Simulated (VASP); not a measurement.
# Tl4Zn in VASP: single point with PBEsol

Aim: the single point of Tl4Zn with PBEsol.

Program: VASP 6.6.1. These are calculated values, not measurements. Logs are shortened: lines on timing, memory, paths and dates and some standing lists are left out, and cuts for length are marked.

### Step 1. The cell of the first run

The cell holds a slab with vacuum, 5 atoms: a = 3.851 Å, b = 3.851 Å, c = 24.776 Å, α = 90.00°, β = 90.00°, γ = 90.00°.

### Step 2. Single point, PBEsol

File INCAR:

```
PREC = Accurate
ENCUT = 520
EDIFF = 1E-6
ISMEAR = 0
SIGMA = 0.1
LREAL = F
LASPH = T
NELM = 60
ALGO = Normal
ISIF = 2
LWAVE = F
LCHARG = F
LDIPOL = T
IDIPOL = 3
DIPOL = 0.5 0.5 0.497
GGA = PS
NBANDS = 40
```

File KPOINTS:

```
Automatic mesh
0
Gamma
  8 8 1
```

File POSCAR:

```
Tl4Zn
1.0
    3.8507104494      0.0000000000      0.0000000000
    0.0000000000      3.8507104494      0.0000000000
    0.0000000000      0.0000000000     24.7760656742
Tl Zn
4 1
Direct
    0.5000000000      0.5000000000      0.3430730331
    0.0000000000      0.0000000000      0.4207833222
    0.5000000000      0.5000000000      0.4980799331
    0.0000000000      0.0000000000      0.5703417946
    0.0000000000      0.5000000000      0.6550187930
```

Potentials or basis: VASP PAW PBE potentials, release 64 (Tl_d, Zn).

On the command line:

```bash
cat potpaw_PBE.64/Tl_d/POTCAR potpaw_PBE.64/Zn/POTCAR > POTCAR
mpirun -np 1 vasp_std > vasp.out
```

OUTCAR:

```text
PREC = Accurate
   ENCUT = 520
   EDIFF = 1E-6
   ISMEAR = 0
   LREAL = F
   LASPH = T
   NELM = 60
   ISIF = 2
   GGA = PS

 ion  position               nearest neighbor table
   1  0.500  0.500  0.343-   2 3.33   2 3.33   2 3.33   2 3.33   3 3.84
   2  0.000  0.000  0.421-   3 3.33   3 3.33   3 3.33   3 3.33   1 3.33   1 3.33   1 3.33   1 3.33
                             4 3.71
   3  0.500  0.500  0.498-   4 3.26   4 3.26   4 3.26   4 3.26   2 3.33   2 3.33   2 3.33   2 3.33
                             1 3.84
   4  0.000  0.000  0.570-   5 2.85   5 2.85   3 3.26   3 3.26   3 3.26   3 3.26   2 3.71
   5  0.000  0.500  0.655-   4 2.85   4 2.85

  LATTYP: Found a simple tetragonal cell.
 ALAT       =     3.8507104494
 C/A-ratio  =     6.4341544242

  Lattice vectors:

 A1 = (   3.8507104494,   0.0000000000,   0.0000000000)
 A2 = (   0.0000000000,   3.8507104494,   0.0000000000)
 A3 = (   0.0000000000,   0.0000000000,  24.7760656742)

Analysis of symmetry for initial positions (statically):
=====================================================================
 Subroutine PRICEL returns:
 Original cell was already a primitive cell.

 Routine SETGRP: Setting up the symmetry group for a
 simple tetragonal supercell.

 Subroutine GETGRP returns: Found  4 space group operations
 (whereof  4 operations were pure point group operations)
 out of a pool of 16 trial point group operations.

The static configuration has the point symmetry C_2v.

Analysis of symmetry for dynamics (positions and initial velocities):
=====================================================================
 Subroutine PRICEL returns:
 Original cell was already a primitive cell.

 Routine SETGRP: Setting up the symmetry group for a
 simple tetragonal supercell.

 Subroutine GETGRP returns: Found  4 space group operations
 (whereof  4 operations were pure point group operations)
 out of a pool of 16 trial point group operations.

The dynamic configuration has the point symmetry C_2v.

 Subroutine INISYM returns: Found  4 space group operations
 (whereof  4 operations are pure point group operations),
 and found     1 'primitive' translations

----------------------------------------------------------------------------------------

                                     Primitive cell

  volume of cell :     367.3788

  direct lattice vectors                    reciprocal lattice vectors
     3.850710449  0.000000000  0.000000000     0.259692338  0.000000000  0.000000000
     0.000000000  3.850710449  0.000000000     0.000000000  0.259692338  0.000000000
     0.000000000  0.000000000 24.776065674     0.000000000  0.000000000  0.040361533

  length of vectors
     3.850710449  3.850710449 24.776065674     0.259692338  0.259692338  0.040361533

  position of ions in fractional coordinates (direct lattice)
     0.500000000  0.500000000  0.343073033
     0.000000000  0.000000000  0.420783322
     0.500000000  0.500000000  0.498079933
     0.000000000  0.000000000  0.570341795
     0.000000000  0.500000000  0.655018793

  ion indices of the primitive-cell ions
   primitive index   ion index
                 1           1
                 2           2
                 3           3
                 4           4
                 5           5

----------------------------------------------------------------------------------------

 KPOINTS: Automatic mesh

Automatic generation of k-mesh.
 Grid dimensions read from file:
 generate k-points for:    8    8    1

 Generating k-lattice:

  Cartesian coordinates                     Fractional coordinates (reciprocal lattice)
     0.032461542  0.000000000  0.000000000     0.125000000  0.000000000  0.000000000
     0.000000000  0.032461542  0.000000000     0.000000000  0.125000000  0.000000000
     0.000000000  0.000000000  0.040361533     0.000000000  0.000000000  1.000000000

  Length of vectors
     0.032461542  0.032461542  0.040361533

  Shift w.r.t. Gamma in fractional coordinates (k-lattice)
     0.000000000  0.000000000  0.000000000

 Subroutine IBZKPT returns following result:
 ===========================================

 Found     25 irreducible k-points:

 Following reciprocal coordinates:
            Coordinates               Weight
  0.000000  0.000000  0.000000      1.000000
  0.125000  0.000000  0.000000      2.000000
  0.000000  0.125000  0.000000      2.000000
  0.250000  0.000000  0.000000      2.000000
  0.000000  0.250000  0.000000      2.000000
  0.375000  0.000000  0.000000      2.000000
[... 16 lines left out ...]
  0.500000  0.375000  0.000000      2.000000
 -0.375000  0.500000  0.000000      2.000000
   k-points           NKPTS =     25   k-points in BZ     NKDIM =     25   number of bands    NBANDS=     40
   number of dos      NEDOS =    301   number of ions     NIONS =      5
   total plane-waves  NPLWV = 172800
   dimension x,y,z NGX =    30 NGY =   30 NGZ =  192
   dimension x,y,z NGXF=    60 NGYF=   60 NGZF=  384
   ions per type =               4   1
   NGX,Y,Z   is equivalent  to a cutoff of  12.95, 12.95, 12.88 a.u.
   NGXF,Y,Z  is equivalent  to a cutoff of  25.90, 25.90, 25.77 a.u.
 SYSTEM =  unknown system
   PREC   = accura    normal or accurate (medium, high low for compatibility)
   ISTART =      0    job   : 0-new  1-cont  2-samecut
   ICHARG =      2    charge: 1-file 2-atom 10-const
   ISPIN  =      1    spin polarized calculation?
   LNONCOLLINEAR =      F non collinear calculations
   LSORBIT =      F    spin-orbit coupling
   LASPH  =      T    aspherical Exc in radial PAW
   ENCUT  =  520.0 eV  38.22 Ry    6.18 a.u.   7.16  7.16 46.07*2*pi/ulx,y,z
   NELM   =     60;   NELMIN=  2; NELMDL= -5     # of ELM steps
   EDIFF  = 0.1E-05   stopping-criterion for ELM
   LREAL  =      F    real-space projection
   EDIFFG = 0.1E-04   stopping-criterion for IOM
   NSW    =      0    number of steps for IOM
   IBRION =     -1    ionic relax: 0-MD 1-quasi-New 2-CG
   NFREE  =      0    steps in history (QN), initial steepest desc. (CG)
   ISIF   =      2    stress and relaxation
   ISYM   =      2    0-nonsym 1-usesym 2-fastsym
   POTIM  = 0.5000    time-step for ionic-motion
   TEBEG  =    0.0;   TEEND  =   0.0 temperature during run
   PSTRESS=    0.0 pullay stress
   NELECT =      64.0000    total number of electrons
   NUPDOWN=      -1.0000    fix difference up-down
   EMIN   =  10.00;   EMAX   =-10.00  energy-range for DOS
   EFERMI =   0.00;   METHOD = LEGACY
   ISMEAR =     0;   SIGMA  =   0.10  broadening in eV -4-tet -1-fermi 0-gaus
   EFERMI_NEDOS =   21; number of points for ismear=-14 and -15
   IALGO  =     38    algorithm
   IMIX   =      4    mixing-type and parameters
     AMIX     =   0.40;   BMIX     =  1.00
     AMIX_MAG =   1.60;   BMIX_MAG =  1.00
  volume/ion in A,a.u.               =      73.48       495.84
  Fermi-wavevector in a.u.,A,eV,Ry     =   0.914317  1.727809 11.374138  0.835976
  Thomas-Fermi vector in A             =   2.038930
   LORBIT       =      0    0 simple, 1 ext, 2 COOP (PROOUT), +10 PAW based schemes
   GGA     = PS    functional components
   LHFCALC =     F    Hartree Fock is set to
   AEXX    =    0.0000 exact exchange contribution
   IVDW    =     0    specifies the selected vdW correction
   LEPSILON=     F    determine dielectric tensor
   LRPA    =     F    only Hartree local field effects (RPA)
 non-spin polarized calculation
 Gauss-broadening in eV      SIGMA  =   0.10
  energy-cutoff  :      520.00
  volume of cell :      367.38
 maximum number of plane-waves:      9956
 NGX is ok and might be reduce to    30
   NGX = 15   NGY = 15   NGZ = 93

 dipolmoment           0.000000      0.000000     -0.005397 electrons x Angstroem

 number of electron      63.9999991 magnetization

 dipolmoment           0.000000      0.000000      0.039127 electrons x Angstroem

 Free energy of the ion-electron system (eV)
  ---------------------------------------------------
  ext. energy  EPLUGINS =         0.00000000
  ---------------------------------------------------
  free energy    TOTEN  =       -10.32610556 eV

  energy without entropy =      -10.30705792  energy(sigma->0) =      -10.31658174

 E-fermi :  -0.3676     XC(G=0):  -4.5153

 val. band max:       -0.3848823874   @ k =   0.3750   0.3750   0.0000
 cond. band min:      -0.3543402038   @ k =   0.3750   0.2500   0.0000
 fundamental gap:      0.0305421836
 Fermi energy:        -0.3675869579

 k-point     1 :       0.0000    0.0000    0.0000
  band No.  band energies     occupation
      1     -12.1082      2.00000
      2     -12.0599      2.00000
      3     -11.9720      2.00000
      4     -11.9091      2.00000
      5     -11.8950      2.00000
      6     -11.8938      2.00000
[... 32 lines left out ...]
     39       3.8294      0.00000
     40       4.1521      0.00000

 k-point     2 :       0.1250    0.0000    0.0000
  band No.  band energies     occupation
      1     -12.0791      2.00000
      2     -12.0291      2.00000
      3     -11.9711      2.00000
      4     -11.9488      2.00000
      5     -11.9183      2.00000
      6     -11.8965      2.00000
[... 32 lines left out ...]
     39       3.7730      0.00000
     40       4.2789      0.00000

 k-point     3 :       0.0000    0.1250    0.0000
  band No.  band energies     occupation
      1     -12.0754      2.00000
      2     -12.0319      2.00000
      3     -11.9682      2.00000
      4     -11.9381      2.00000
      5     -11.9091      2.00000
      6     -11.9052      2.00000
[... 32 lines left out ...]
     39       3.8100      0.00000
     40       4.3942      0.00000

 k-point     4 :       0.2500    0.0000    0.0000
  band No.  band energies     occupation
      1     -12.0302      2.00000
      2     -12.0150      2.00000
      3     -11.9992      2.00000
      4     -11.9670      2.00000
      5     -11.9267      2.00000
      6     -11.9221      2.00000
[... 32 lines left out ...]
     39       3.9921      0.00000
     40       4.2385      0.00000
[... 772 lines left out ...]
     39       2.6252      0.00000
     40       3.6721      0.00000

 k-point    23 :       0.5000    0.3750    0.0000
  band No.  band energies     occupation
      1     -12.0693      2.00000
      2     -12.0516      2.00000
      3     -12.0449      2.00000
      4     -12.0094      2.00000
      5     -11.9467      2.00000
      6     -11.9297      2.00000
[... 32 lines left out ...]
     39       2.6702      0.00000
     40       3.3975      0.00000

 k-point    24 :      -0.3750    0.5000    0.0000
  band No.  band energies     occupation
      1     -12.0695      2.00000
      2     -12.0512      2.00000
      3     -12.0329      2.00000
      4     -12.0215      2.00000
      5     -11.9430      2.00000
      6     -11.9273      2.00000
[... 32 lines left out ...]
     39       2.4352      0.00000
     40       3.1333      0.00000

 [... further k-points ...]

------------------------ aborting loop because EDIFF is reached ----------------------------------------

 vacuum level on the upper side and lower side of the slab       (xc-potential included)         0.041        -0.423

  FORCE on cell =-STRESS in cart. coord.  units (eV):
  Direction    XX          YY          ZZ          XY          YZ          ZX
  --------------------------------------------------------------------------------------
  -------------------------------------------------------------------------------------
  Total       -1.5238301     -0.8622184     -0.2845190      0.0000000      0.0000000      0.0000000
  in kB       -6.6455824     -3.7602248     -1.2408170      0.0000000      0.0000000      0.0000000
  external PRESSURE =      -3.8822081 kB  Pullay stress =       0.0000000 kB

 VOLUME and BASIS-vectors are now :
 -----------------------------------------------------------------------------
  energy-cutoff  :      520.00
  volume of cell :      367.38
      direct lattice vectors                 reciprocal lattice vectors
     3.850710449  0.000000000  0.000000000     0.259692338  0.000000000  0.000000000
     0.000000000  3.850710449  0.000000000     0.000000000  0.259692338  0.000000000
     0.000000000  0.000000000 24.776065674     0.000000000  0.000000000  0.040361533

 POSITION                                       TOTAL-FORCE (eV/Angst)
 -----------------------------------------------------------------------------------
      1.92536      1.92536      8.50000         0.000000      0.000000      0.179584
      0.00000      0.00000     10.42536         0.000000      0.000000     -0.143571
      1.92536      1.92536     12.34046         0.000000      0.000000     -0.138633
      0.00000      0.00000     14.13083         0.000000      0.000000      0.099686
      0.00000      1.92536     16.22879         0.000000      0.000000      0.002934
 -----------------------------------------------------------------------------------
    total drift:                                0.000000      0.000000     -0.000488

  FREE ENERGIE OF THE ION-ELECTRON SYSTEM (eV)
  ---------------------------------------------------
  free  energy   TOTEN  =       -10.3261055629 eV

  energy  without entropy=      -10.3070579179  energy(sigma->0) =      -10.31658174

 vacuum level on the upper side and lower side of the slab         3.574         3.112
```

Run time: 5 min. Hardware: 1 thread of Intel Xeon 6975P-C (Granite Rapids), shared host; peak memory 0.6 GiB.

What came out:

```yaml
Free_energy: -10.3261 eV
Largest_force: 0.180 eV/Å
Band_gap_on_the_k_mesh: zero (bands 32 and 33 overlap by 2.26 eV)
```

Forces in eV/Å, atoms in the order of the input:
```
Tl   0.000  0.000  0.180
Tl   0.000  0.000 -0.144
Tl   0.000  0.000 -0.139
Tl   0.000  0.000  0.100
Zn   0.000  0.000  0.003
```

Caveat: the PAW data sets were made with another functional, which shifts forces and pressure a little; spin-orbit coupling is left out, which moves the levels of the heavy elements.

The gap in the log of VASP goes by the Fermi energy; the results here count the filled bands.